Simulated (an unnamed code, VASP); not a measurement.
**Cross-check of AlN between VASP and the unnamed code**

One calculation is typed for both programs; each brings its own data sets. How far apart do they land? The cell is taken from a series of runs on this material, whose earlier steps may have relaxed, scaled, displaced or heated it; both programs get it as it stands.

Method: plane waves, with VASP 6.6.1 beside it; PBEsol and LDA, in the unnamed code.

### 1. The starting structure

The structure is cubic, space group F-43m (No. 216). The conventional cell has a = 4.368 Å, b = 4.368 Å, c = 4.368 Å, α = 90.00°, β = 90.00°, γ = 90.00°. Al has 4 N at 1.89 Å nearest. Nearest to N lie 4 Al at 1.89 Å. Farther neighbours and most contacts between anions are not listed.

As a file:

```xyz
2
Lattice="0.0000 2.1840 2.1840 2.1840 0.0000 2.1840 2.1840 2.1840 0.0000" Properties=species:S:1:pos:R:3 pbc="T T T"
Al    0.0000    0.0000    0.0000
N     3.2760    3.2760    3.2760
```

### 2. VASP: dielectric response, PBEsol, pair 1

The response to a field tests empty states and converges slowly with the mesh.

Lines of VASP's logs that name or quote its potential files are left out.

Input file INCAR:

```
SYSTEM = AlN
PREC = Accurate
ENCUT = 520
EDIFF = 1E-08
NELM = 120
ISMEAR = 0
SIGMA = 0.01
LREAL = .FALSE.
ALGO = Normal
GGA = PS
NBANDS = 10
LORBIT = 11
LWAVE = .FALSE.
LCHARG = .FALSE.
ISIF = 2
LEPSILON = .TRUE.
LASPH = .TRUE.
GGA_COMPAT = .FALSE.
EFERMI = MIDGAP
KPAR = 2
```

Input file POSCAR:

```
AlN
1.0
    0.0000000000      2.1839935596      2.1839935596
    2.1839935596      0.0000000000      2.1839935596
    2.1839935596      2.1839935596      0.0000000000
Al N
1 1
Direct
    0.0000000000      0.0000000000      0.0000000000
    0.7500000000      0.7500000000      0.7500000000
```

Input file KPOINTS:

```
Automatic mesh
0
Gamma
9 9 9
0 0 0
```

Potentials, in the order of the species: Al and N (PBE family, release 64).

Run with:

```bash
$ mpirun -np 2 vasp_std
```

Numbers of over 12 decimals in the logs are rounded to 6 here.

The log of the run:

```text
[banner, memory and clock lines left out]
running    2 mpi-ranks, on    1 nodes
 distrk:  each k-point on    1 cores,    2 groups
 distr:  one band on    1 cores,    1 groups

 POSCAR found type information on POSCAR AlN
 POSCAR found :  2 types and       2 ions
|                                                                             |
|               ----> ADVICE to this user running VASP <----                  |
|                                                                             |
|     You enforced a specific xc type in the INCAR file but a different       |
|     [... a line on the potential file left out ...]
|     I HOPE YOU KNOW WHAT YOU ARE DOING!                                     |
|                                                                             |

 LDA part: xc-table for (Slater+PW92), standard interpolation
 POSCAR, INCAR and KPOINTS ok, starting setup
 FFT: planning ... GRIDC
 FFT: planning ... GRID_SOFT
 FFT: planning ... GRID
 WAVECAR not read
 entering main loop
       N       E                     dE             d eps       ncg     rms          rms(c)
DAV:   1     0.106519180879E+02    0.10652E+02   -0.38733E+03   708   0.658E+02
DAV:   2    -0.169520772997E+02   -0.27604E+02   -0.26590E+02   858   0.141E+02
DAV:   3    -0.178390043834E+02   -0.88693E+00   -0.88592E+00   836   0.251E+01
DAV:   4    -0.178431535916E+02   -0.41492E-02   -0.41490E-02   784   0.188E+00
DAV:   5    -0.178431996468E+02   -0.46055E-04   -0.46055E-04   802   0.194E-01    0.829E+00
DAV:   6    -0.156544643036E+02    0.21887E+01   -0.11259E+01   770   0.179E+01    0.289E+00
DAV:   7    -0.156288632555E+02    0.25601E-01   -0.12714E-01   758   0.303E+00    0.200E+00
DAV:   8    -0.156114129074E+02    0.17450E-01   -0.23447E-02   730   0.159E+00    0.490E-01
DAV:   9    -0.156106773290E+02    0.73558E-03   -0.20131E-03   806   0.300E-01    0.220E-01
DAV:  10    -0.156107044012E+02   -0.27072E-04   -0.18456E-04   762   0.969E-02    0.223E-02
DAV:  11    -0.156107045527E+02   -0.15144E-06   -0.98176E-07   802   0.982E-03    0.110E-02
DAV:  12    -0.156107046158E+02   -0.63168E-07   -0.15074E-07   778   0.376E-03    0.807E-04
DAV:  13    -0.156107046140E+02    0.18801E-08   -0.50729E-08   730   0.124E-03
   1 F= -.15610705E+02 E0= -.15610705E+02  d E =0.000000E+00
 Linear response reoptimize wavefunctions to high precision
DAV:   1    -0.156107046140E+02   -0.85151E-10   -0.88651E-10   500   0.299E-04
 Linear response G [H, r] |phi>, progress :
  Direction:   1
       N       E                     dE             d eps       ncg     rms
RMM:   1    -0.358791889446E+02   -0.35879E+02   -0.74248E+00  1698   0.503E+01
RMM:   2    -0.312948306096E+02    0.45844E+01   -0.13659E+00  1140   0.993E+00
RMM:   3    -0.312955576112E+02   -0.72700E-03   -0.21141E-02  1148   0.991E-01
RMM:   4    -0.312950893200E+02    0.46829E-03   -0.56380E-04  1202   0.132E-01
RMM:   5    -0.312950636212E+02    0.25699E-04   -0.71938E-05  1220   0.181E-02
RMM:   6    -0.312950631538E+02    0.46734E-06   -0.61352E-05  1245   0.294E-03
RMM:   7    -0.312950621079E+02    0.10460E-05   -0.49816E-05  1264   0.625E-04
RMM:   8    -0.312950620399E+02    0.67908E-07   -0.44767E-05  1154   0.299E-04
RMM:   9    -0.312950620498E+02   -0.98783E-08   -0.65741E-05   935   0.262E-04
RMM:  10    -0.312950619558E+02    0.94021E-07   -0.12253E-04   847   0.261E-04
RMM:  11    -0.312950619722E+02   -0.16413E-07   -0.79694E-05   756   0.262E-04
RMM:  12    -0.312950620197E+02   -0.47462E-07   -0.88917E-05   628   0.262E-04
 Linear response G [H, r] |phi>, progress :
  Direction:   2
       N       E                     dE             d eps       ncg     rms
RMM:   1    -0.329332945600E+02   -0.32933E+02    0.19296E+00  1698   0.489E+01
RMM:   2    -0.311068147254E+02    0.18265E+01   -0.11336E+00  1122   0.926E+00
RMM:   3    -0.311128005983E+02   -0.59859E-02   -0.18505E-02  1149   0.929E-01
RMM:   4    -0.311123920105E+02    0.40859E-03   -0.47400E-04  1191   0.127E-01
RMM:   5    -0.311123670654E+02    0.24945E-04   -0.11508E-05  1225   0.173E-02
RMM:   6    -0.311123663310E+02    0.73436E-06    0.11694E-06  1259   0.282E-03
RMM:   7    -0.311123655697E+02    0.76130E-06    0.87911E-06  1276   0.541E-04
RMM:   8    -0.311123655085E+02    0.61217E-07    0.85365E-06  1130   0.228E-04
RMM:   9    -0.311123654688E+02    0.39702E-07    0.34513E-06   955   0.196E-04
RMM:  10    -0.311123653268E+02    0.14194E-06   -0.23594E-05   836   0.196E-04
RMM:  11    -0.311123652605E+02    0.66363E-07   -0.14404E-05   754   0.197E-04
RMM:  12    -0.311123652815E+02   -0.20986E-07   -0.15169E-05   637   0.197E-04
 Linear response G [H, r] |phi>, progress :
  Direction:   3
       N       E                     dE             d eps       ncg     rms
RMM:   1    -0.273013263054E+02   -0.27301E+02    0.78217E+01  1595   0.497E+01
RMM:   2    -0.250598310092E+02    0.22415E+01   -0.12048E+00  1117   0.909E+00
RMM:   3    -0.250683584083E+02   -0.85274E-02   -0.13035E-02  1151   0.900E-01
RMM:   4    -0.250685723330E+02   -0.21392E-03   -0.18749E-04  1185   0.119E-01
RMM:   5    -0.250685752152E+02   -0.28823E-05   -0.41620E-06  1217   0.166E-02
RMM:   6    -0.250685753384E+02   -0.12319E-06   -0.10549E-07  1235   0.272E-03
RMM:   7    -0.250685753439E+02   -0.54207E-08   -0.19685E-07  1189   0.542E-04
RMM:   8    -0.250685753485E+02   -0.46738E-08   -0.13693E-06  1087   0.220E-04
RMM:   9    -0.250685753789E+02   -0.30348E-07   -0.81411E-07   869   0.183E-04
RMM:  10    -0.250685753788E+02    0.93699E-10   -0.11371E-06   795   0.182E-04
RMM:  11    -0.250685753789E+02   -0.10058E-09   -0.67938E-07   693   0.183E-04
RMM:  12    -0.250685753789E+02   -0.69278E-10   -0.16994E-06   618   0.182E-04
 Linear response to external field (no local field effect), progress :
  Direction:   1
       N       E                     dE             d eps       ncg     rms          rms(c)
RMM:   1    -0.256017214831E+00   -0.25602E+00   -0.97346E-01  1566   0.238E+00
RMM:   2    -0.262816131880E+00   -0.67989E-02   -0.21586E-03  1139   0.325E-01
RMM:   3    -0.262838151662E+00   -0.22020E-04   -0.29541E-05  1158   0.338E-02
RMM:   4    -0.262838658777E+00   -0.50711E-06   -0.54694E-07  1191   0.449E-03
RMM:   5    -0.262838662557E+00   -0.37801E-08   -0.22426E-08  1169   0.714E-04
 change of polarisation eV/A/(eV/A) component  1 :     0.526     0.205     0.039
 dielectric tensor                  component  1 :     5.566     1.783     0.339
 Linear response to external field (no local field effect), progress :
  Direction:   2
       N       E                     dE             d eps       ncg     rms          rms(c)
RMM:   1    -0.243681807536E+00   -0.24368E+00   -0.91732E-01  1567   0.226E+00
RMM:   2    -0.250266847217E+00   -0.65850E-02   -0.22058E-03  1135   0.324E-01
RMM:   3    -0.250289254878E+00   -0.22408E-04   -0.30271E-05  1156   0.338E-02
RMM:   4    -0.250289780362E+00   -0.52548E-06   -0.54756E-07  1181   0.448E-03
RMM:   5    -0.250289784937E+00   -0.45752E-08   -0.21642E-08  1172   0.723E-04
 change of polarisation eV/A/(eV/A) component  2 :     0.205     0.501    -0.037
 dielectric tensor                  component  2 :     1.783     5.348    -0.318
 Linear response to external field (no local field effect), progress :
  Direction:   3
       N       E                     dE             d eps       ncg     rms          rms(c)
RMM:   1    -0.144202893571E+00   -0.14420E+00   -0.42955E-01  1528   0.191E+00
RMM:   2    -0.147333234896E+00   -0.31303E-02   -0.11407E-03  1126   0.242E-01
RMM:   3    -0.147344359251E+00   -0.11124E-04   -0.14112E-05  1136   0.234E-02
RMM:   4    -0.147344602667E+00   -0.24342E-06   -0.23772E-07  1174   0.308E-03
RMM:   5    -0.147344606085E+00   -0.34176E-08   -0.58469E-09  1155   0.480E-04
 change of polarisation eV/A/(eV/A) component  3 :     0.039    -0.037     0.295
 dielectric tensor                  component  3 :     0.339    -0.318     3.559
 Linear response to external field, progress :
  Direction:   1
       N       E                     dE             d eps       ncg     rms          rms(c)
RMM:   1    -0.214634330520E+00   -0.21463E+00   -0.77345E-01  5579   0.218E+00
RMM:   2    -0.220138891745E+00   -0.55046E-02   -0.18378E-03  4024   0.296E-01    0.690E-01
RMM:   3    -0.215125751679E+00    0.50131E-02   -0.31517E-03  3912   0.368E-01    0.413E-01
RMM:   4    -0.225046874664E+00   -0.99211E-02   -0.48380E-03  4069   0.459E-01    0.577E-02
RMM:   5    -0.226716278744E+00   -0.16694E-02   -0.71920E-05  4117   0.678E-02    0.947E-03
RMM:   6    -0.226786380717E+00   -0.70102E-04   -0.57998E-07  4277   0.647E-03    0.416E-03
RMM:   7    -0.226866718883E+00   -0.80338E-04   -0.17513E-07  4171   0.370E-03    0.262E-04
RMM:   8    -0.226866628432E+00    0.90451E-07   -0.10954E-09  4470   0.275E-04    0.972E-05
RMM:   9    -0.226866877979E+00   -0.24955E-06   -0.52446E-10  3751   0.138E-04    0.822E-06
 change of polarisation eV/A/(eV/A) component  1 :     0.418     0.085     0.048
 dielectric tensor                  component  1 :     4.633     0.741     0.418
 Linear response to external field, progress :
  Direction:   2
       N       E                     dE             d eps       ncg     rms          rms(c)
RMM:   1    -0.214659831098E+00   -0.21466E+00   -0.77370E-01  5577   0.218E+00
RMM:   2    -0.220138831961E+00   -0.54790E-02   -0.18345E-03  4022   0.296E-01    0.690E-01
RMM:   3    -0.215126125032E+00    0.50127E-02   -0.31507E-03  3915   0.368E-01    0.413E-01
RMM:   4    -0.225046719745E+00   -0.99206E-02   -0.48354E-03  4068   0.459E-01    0.577E-02
RMM:   5    -0.226716181542E+00   -0.16695E-02   -0.71668E-05  4117   0.678E-02    0.947E-03
RMM:   6    -0.226786307800E+00   -0.70126E-04   -0.52769E-07  4278   0.647E-03    0.416E-03
RMM:   7    -0.226866708413E+00   -0.80401E-04   -0.16599E-07  4174   0.371E-03    0.262E-04
RMM:   8    -0.226866604516E+00    0.10390E-06    0.90078E-10  4474   0.271E-04    0.102E-04
RMM:   9    -0.226866857049E+00   -0.25253E-06   -0.10613E-10  3743   0.139E-04    0.643E-06
 change of polarisation eV/A/(eV/A) component  2 :     0.072     0.418     0.049
 dielectric tensor                  component  2 :     0.627     4.633     0.426
 Linear response to external field, progress :
  Direction:   3
       N       E                     dE             d eps       ncg     rms          rms(c)
RMM:   1    -0.214674289018E+00   -0.21467E+00   -0.77385E-01  5577   0.218E+00
RMM:   2    -0.220138843535E+00   -0.54646E-02   -0.18337E-03  4024   0.296E-01    0.690E-01
RMM:   3    -0.215125716989E+00    0.50131E-02   -0.31517E-03  3911   0.368E-01    0.413E-01
RMM:   4    -0.225046785187E+00   -0.99211E-02   -0.48377E-03  4069   0.459E-01    0.577E-02
RMM:   5    -0.226716133801E+00   -0.16693E-02   -0.71900E-05  4119   0.678E-02    0.947E-03
RMM:   6    -0.226786322148E+00   -0.70188E-04   -0.58014E-07  4278   0.647E-03    0.416E-03
RMM:   7    -0.226866713533E+00   -0.80391E-04   -0.17552E-07  4176   0.371E-03    0.261E-04
RMM:   8    -0.226866601389E+00    0.11214E-06   -0.10121E-09  4479   0.271E-04    0.103E-04
RMM:   9    -0.226866855237E+00   -0.25385E-06   -0.21995E-10  3745   0.139E-04    0.636E-06
 change of polarisation eV/A/(eV/A) component  3 :     0.055     0.078     0.418
 dielectric tensor                  component  3 :     0.480     0.679     4.633
 Born effective charges drift removed
```

Hardware: 2 MPI ranks of Intel Xeon Platinum 8488C (Sapphire Rapids), shared host.

OUTCAR, selected parts (step 2):

```text
ion  position               nearest neighbor table
   1  0.000  0.000  0.000-   2 1.89   2 1.89   2 1.89   2 1.89
   2  0.750  0.750  0.750-   1 1.89   1 1.89   1 1.89   1 1.89

  LATTYP: Found a face centered cubic cell.
 ALAT       =     4.3679871192

 Subroutine GETGRP returns: Found 24 space group operations
 (whereof 24 operations were pure point group operations)

The static configuration has the point symmetry T_d .

 Found     35 irreducible k-points:

   k-points           NKPTS =     35   k-points in BZ     NKDIM =     35   number of bands    NBANDS=     10

   dimension x,y,z NGX =    24 NGY =   24 NGZ =   24
   dimension x,y,z NGXF=    48 NGYF=   48 NGZF=   48

   ENCUT  =  520.0 eV  38.22 Ry    6.18 a.u.   5.74  5.74  5.74*2*pi/ulx,y,z

   NELECT =       8.0000    total number of electrons

 k-points in reciprocal lattice and weights: Automatic mesh
   0.00000000  0.00000000  0.00000000       0.001
   0.11111111  0.00000000  0.00000000       0.011
   0.22222222  0.00000000  0.00000000       0.011
   0.33333333  0.00000000  0.00000000       0.011
   0.44444444  0.00000000  0.00000000       0.011
   0.11111111  0.11111111  0.00000000       0.008
   0.22222222  0.11111111  0.00000000       0.033
   0.33333333  0.11111111  0.00000000       0.033
   0.44444444  0.11111111  0.00000000       0.033
[...]
-0.33333333  0.44444444  0.11111111       0.033
  -0.33333333  0.44444444  0.22222222       0.033

 average (electrostatic) potential at core
       1 -71.3220       2 -59.9989

  Total        0.1742725      0.1742725      0.1742725      0.0000000      0.0000000      0.0000000
  in kB       13.4015616     13.4015616     13.4015616      0.0000000      0.0000000      0.0000000
  external PRESSURE =      13.4015616 kB  Pullay stress =       0.0000000 kB

  energy-cutoff  :      520.00
  volume of cell :       20.83
      direct lattice vectors                 reciprocal lattice vectors
     0.000000000  2.183993560  2.183993560    -0.228938404  0.228938404  0.228938404
     2.183993560  0.000000000  2.183993560     0.228938404 -0.228938404  0.228938404
     2.183993560  2.183993560  0.000000000     0.228938404  0.228938404 -0.228938404

 POSITION                                       TOTAL-FORCE (eV/Angst)
 -----------------------------------------------------------------------------------
      0.00000      0.00000      0.00000        -0.000000      0.000000      0.000000
      3.27599      3.27599      3.27599         0.000000     -0.000000     -0.000000
 -----------------------------------------------------------------------------------
    total drift:                               -0.000000     -0.000000     -0.000000

 MACROSCOPIC STATIC DIELECTRIC TENSOR (including local field effects in DFT)
 ------------------------------------------------------
           4.633261    -0.000000    -0.000000
           0.000000     4.633261    -0.000000
           0.000000     0.000000     4.633261
 ------------------------------------------------------

 PIEZOELECTRIC TENSOR (including local field effects)  for field in x, y, z        (C/m^2)
          XX          YY          ZZ          XY          YZ          ZX
  --------------------------------------------------------------------------------
  x     0.00000    -0.00000    -0.00000     0.00000     0.61283     0.00000
  y    -0.00000     0.00000     0.00000     0.00000     0.00000     0.61283
  z     0.00000    -0.00000     0.00000     0.61283     0.00000     0.00000

 BORN EFFECTIVE CHARGES (including local field effects) (in |e|, cummulative output)
 ---------------------------------------------------------------------------------
 ion    1
    1     2.53305    -0.00000    -0.00000
    2     0.00000     2.53305    -0.00000
    3     0.00000     0.00000     2.53305
 ion    2
    1    -2.53305     0.00000     0.00000
    2     0.00000    -2.53305     0.00000
    3    -0.00000    -0.00000    -2.53305
```

[end of part 1 of 2]

[Lines on the potential files, build, host, timing and source positions are cut from VASP's logs without a mark.]

[Logs are printed without paths, hosts, clocks, repeated set-up lines and the standing remarks that a program may print on its own settings, such as how far it seeks lower states.]

[Hosts, paths, dates, database ids (printed as entryN), source tags and the programs' standing remarks are cut or masked in the printed files.]

[VASP runs that did not converge can be left out without a line of their own.]
